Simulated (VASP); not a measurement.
# LuBRh3 (Pm-3m) in VASP: a series of runs, part 2 of 2

VASP 6.6.1. The steps go on from the part before.

## 3. Single point, PBEsol

INCAR reads:

```
  PREC = Accurate
  ENCUT = 600
  EDIFF = 1E-6
  ISMEAR = 0
  SIGMA = 0.3
  LREAL = False
  LASPH = True
  NELM = 120
  ALGO = Normal
  ISIF = 2
  LWAVE = False
  LCHARG = False
  GGA = PS
  NBANDS = 44
  GGA_COMPAT = False
```

KPOINTS reads:

```
Automatic mesh
0
Gamma
  6 6 6
```

POSCAR reads:

```
LuBRh3
1.0
    4.1200000000      0.0000000000      0.0000000000
    0.0000000000      4.1200000000      0.0000000000
    0.0000000000      0.0000000000      4.1200000000
Lu B Rh
1 1 3
Direct
    0.0000000000      0.0000000000      0.0000000000
    0.5000000000      0.5000000000      0.5000000000
    0.0000000000      0.5000000000      0.5000000000
    0.5000000000      0.0000000000      0.5000000000
    0.5000000000      0.5000000000      0.0000000000
```

Potentials or basis: VASP PAW PBE potentials, release 64 (Lu, B, Rh_pv).

Command:

```bash
$ cat potpaw_PBE.64/Lu/POTCAR potpaw_PBE.64/B/POTCAR potpaw_PBE.64/Rh_pv/POTCAR > POTCAR
$ mpirun -np 1 vasp_std > vasp.out
```

OUTCAR:

```text
PREC = Accurate
   ENCUT = 600
   EDIFF = 1E-6
   ISMEAR = 0
   LREAL = False
   LASPH = True
   NELM = 120
   ISIF = 2
   GGA = PS

 ion  position               nearest neighbor table
   1  0.000  0.000  0.000-   3 2.91   4 2.91   5 2.91   3 2.91   4 2.91   3 2.91   5 2.91   3 2.91
                             4 2.91   5 2.91   4 2.91   5 2.91
   2  0.500  0.500  0.500-   3 2.06   4 2.06   5 2.06   5 2.06   4 2.06   3 2.06
   3  0.000  0.500  0.500-   2 2.06   2 2.06   4 2.91   5 2.91   1 2.91   5 2.91   1 2.91   4 2.91
                             1 2.91   1 2.91   4 2.91   5 2.91   5 2.91   4 2.91
   4  0.500  0.000  0.500-   2 2.06   2 2.06   3 2.91   5 2.91   1 2.91   5 2.91   1 2.91   3 2.91
                             5 2.91   5 2.91   1 2.91   3 2.91   1 2.91   3 2.91
   5  0.500  0.500  0.000-   2 2.06   2 2.06   3 2.91   4 2.91   1 2.91   3 2.91   4 2.91   1 2.91
                             4 2.91   4 2.91   1 2.91   3 2.91   3 2.91   1 2.91

  LATTYP: Found a simple cubic cell.
 ALAT       =     4.1200000000

  Lattice vectors:

 A1 = (   4.1200000000,   0.0000000000,   0.0000000000)
 A2 = (   0.0000000000,   4.1200000000,   0.0000000000)
 A3 = (   0.0000000000,   0.0000000000,   4.1200000000)

Analysis of symmetry for initial positions (statically):
=====================================================================
 Subroutine PRICEL returns:
 Original cell was already a primitive cell.

 Routine SETGRP: Setting up the symmetry group for a
 simple cubic supercell.

 Subroutine GETGRP returns: Found 48 space group operations
 (whereof 48 operations were pure point group operations)
 out of a pool of 48 trial point group operations.

The static configuration has the point symmetry O_h .

Analysis of symmetry for dynamics (positions and initial velocities):
=====================================================================
 Subroutine PRICEL returns:
 Original cell was already a primitive cell.

 Routine SETGRP: Setting up the symmetry group for a
 simple cubic supercell.

 Subroutine GETGRP returns: Found 48 space group operations
 (whereof 48 operations were pure point group operations)
[... 127 lines left out ...]
   LORBIT       =      0    0 simple, 1 ext, 2 COOP (PROOUT), +10 PAW based schemes
   GGA     = PS    functional components
   LHFCALC =     F    Hartree Fock is set to
   AEXX    =    0.0000 exact exchange contribution
   IVDW    =     0    specifies the selected vdW correction
   LEPSILON=     F    determine dielectric tensor
   LRPA    =     F    only Hartree local field effects (RPA)
 non-spin polarized calculation
 Gauss-broadening in eV      SIGMA  =   0.30
  energy-cutoff  :      600.00
  volume of cell :       69.93
 maximum number of plane-waves:      2360
 NGX is ok and might be reduce to    36
   NGX = 17   NGY = 17   NGZ = 17

 number of electron      73.0000027 magnetization

 Free energy of the ion-electron system (eV)
  ---------------------------------------------------
  ext. energy  EPLUGINS =         0.00000000
  ---------------------------------------------------
  free energy    TOTEN  =       -40.44381597 eV

  energy without entropy =      -40.31164620  energy(sigma->0) =      -40.37773109

 E-fermi :   8.1623     XC(G=0): -13.3710

 val. band max:        8.1080701995   @ k =   0.1667   0.1667   0.0000
 cond. band min:       8.2258679149   @ k =   0.5000   0.3333   0.3333
 fundamental gap:      0.1177977154
 Fermi energy:         8.1623135174

 k-point     1 :       0.0000    0.0000    0.0000
  band No.  band energies     occupation
      1     -46.9328      2.00000
      2     -38.3043      2.00000
      3     -38.3043      2.00000
      4     -38.3043      2.00000
      5     -37.7727      2.00000
      6     -37.7727      2.00000
[... 929 lines left out ...]
     43      14.4581      0.00000
     44      14.4581      0.00000

------------------------ aborting loop because EDIFF is reached ----------------------------------------

  FORCE on cell =-STRESS in cart. coord.  units (eV):
  Direction    XX          YY          ZZ          XY          YZ          ZX
  --------------------------------------------------------------------------------------
  -------------------------------------------------------------------------------------
  Total        0.2632203      0.2632203      0.2632203      0.0000000      0.0000000     -0.0000000
  in kB        6.0302909      6.0302909      6.0302909      0.0000000      0.0000000     -0.0000000
  external PRESSURE =       6.0302909 kB  Pullay stress =       0.0000000 kB

 VOLUME and BASIS-vectors are now :
 -----------------------------------------------------------------------------
  energy-cutoff  :      600.00
  volume of cell :       69.93
      direct lattice vectors                 reciprocal lattice vectors
     4.120000000  0.000000000  0.000000000     0.242718447  0.000000000  0.000000000
     0.000000000  4.120000000  0.000000000     0.000000000  0.242718447  0.000000000
     0.000000000  0.000000000  4.120000000     0.000000000  0.000000000  0.242718447

 POSITION                                       TOTAL-FORCE (eV/Angst)
 -----------------------------------------------------------------------------------
      0.00000      0.00000      0.00000         0.000000      0.000000      0.000000
      2.06000      2.06000      2.06000         0.000000      0.000000      0.000000
      0.00000      2.06000      2.06000         0.000000      0.000000      0.000000
      2.06000      0.00000      2.06000         0.000000      0.000000      0.000000
      2.06000      2.06000      0.00000         0.000000      0.000000      0.000000
 -----------------------------------------------------------------------------------
    total drift:                                0.000000      0.000000      0.000000

  FREE ENERGIE OF THE ION-ELECTRON SYSTEM (eV)
  ---------------------------------------------------
  free  energy   TOTEN  =       -40.4438159734 eV

  energy  without entropy=      -40.3116462016  energy(sigma->0) =      -40.37773109
```

OSZICAR:

```text
N       E                     dE             d eps       ncg     rms          rms(c)
DAV:   1     0.805829153443E+03    0.80583E+03   -0.41212E+04  2704   0.519E+03
DAV:   2     0.384085864563E+02   -0.76742E+03   -0.74572E+03  2196   0.945E+02
DAV:   3    -0.384970320936E+02   -0.76906E+02   -0.73502E+02  1836   0.182E+02
DAV:   4    -0.436636641782E+02   -0.51666E+01   -0.50775E+01  2672   0.420E+01
DAV:   5    -0.438526541496E+02   -0.18899E+00   -0.18852E+00  2408   0.638E+00    0.242E+01
DAV:   6    -0.409247903268E+02    0.29279E+01   -0.21499E+01  2152   0.323E+01    0.577E+00
DAV:   7    -0.404661311913E+02    0.45866E+00   -0.27044E+00  2496   0.460E+01    0.417E+00
DAV:   8    -0.404560736952E+02    0.10057E-01   -0.49197E-01  2356   0.412E+00    0.184E+00
DAV:   9    -0.404442143570E+02    0.11859E-01   -0.72583E-02  2632   0.329E+00    0.288E-01
DAV:  10    -0.404441563220E+02    0.58035E-04   -0.14919E-02  2560   0.176E+00    0.218E-01
DAV:  11    -0.404438048711E+02    0.35145E-03   -0.21228E-03  2628   0.878E-01    0.453E-02
DAV:  12    -0.404438226805E+02   -0.17809E-04   -0.19477E-04  2108   0.724E-02    0.224E-02
DAV:  13    -0.404438160229E+02    0.66577E-05   -0.27611E-05  2424   0.639E-02    0.238E-03
DAV:  14    -0.404438159734E+02    0.49482E-07   -0.11732E-06  1228   0.143E-02
   1 F= -.40443816E+02 E0= -.40377731E+02  d E =-.132170E+00
```

stdout:

```text
POSCAR found type information on POSCAR LuB Rh
 POSCAR found :  3 types and       5 ions
 scaLAPACK will be used
 -----------------------------------------------------------------------------
|                                                                             |
|                                                                             |
|     You enforced a specific xc type in the INCAR file but a different       |
|     I HOPE YOU KNOW WHAT YOU ARE DOING!                                     |
|                                                                             |
 -----------------------------------------------------------------------------

 LDA part: xc-table for (Slater+PW92), standard interpolation
 POSCAR, INCAR and KPOINTS ok, starting setup
 FFT: planning ... GRIDC
 FFT: planning ... GRID_SOFT
 FFT: planning ... GRID
 WAVECAR not read
 entering main loop
```

It took 87 s on 1 thread of Intel Xeon Platinum 8259CL at 2.50GHz (Skylake/Cascade Lake), shared host; peak memory 0.25 GiB.

What came out:

```
Free energy            : -40.4438 eV
Pressure               : 0.6 GPa
Band gap on the k mesh : zero (an odd number of electrons rules out a gap without spin polarisation)
```

Caveat: so wide a smearing shifts energies and pressures; the PAW data sets were made with another functional, which shifts forces and pressure a little; spin-orbit coupling is left out, which moves the levels of the heavy elements.
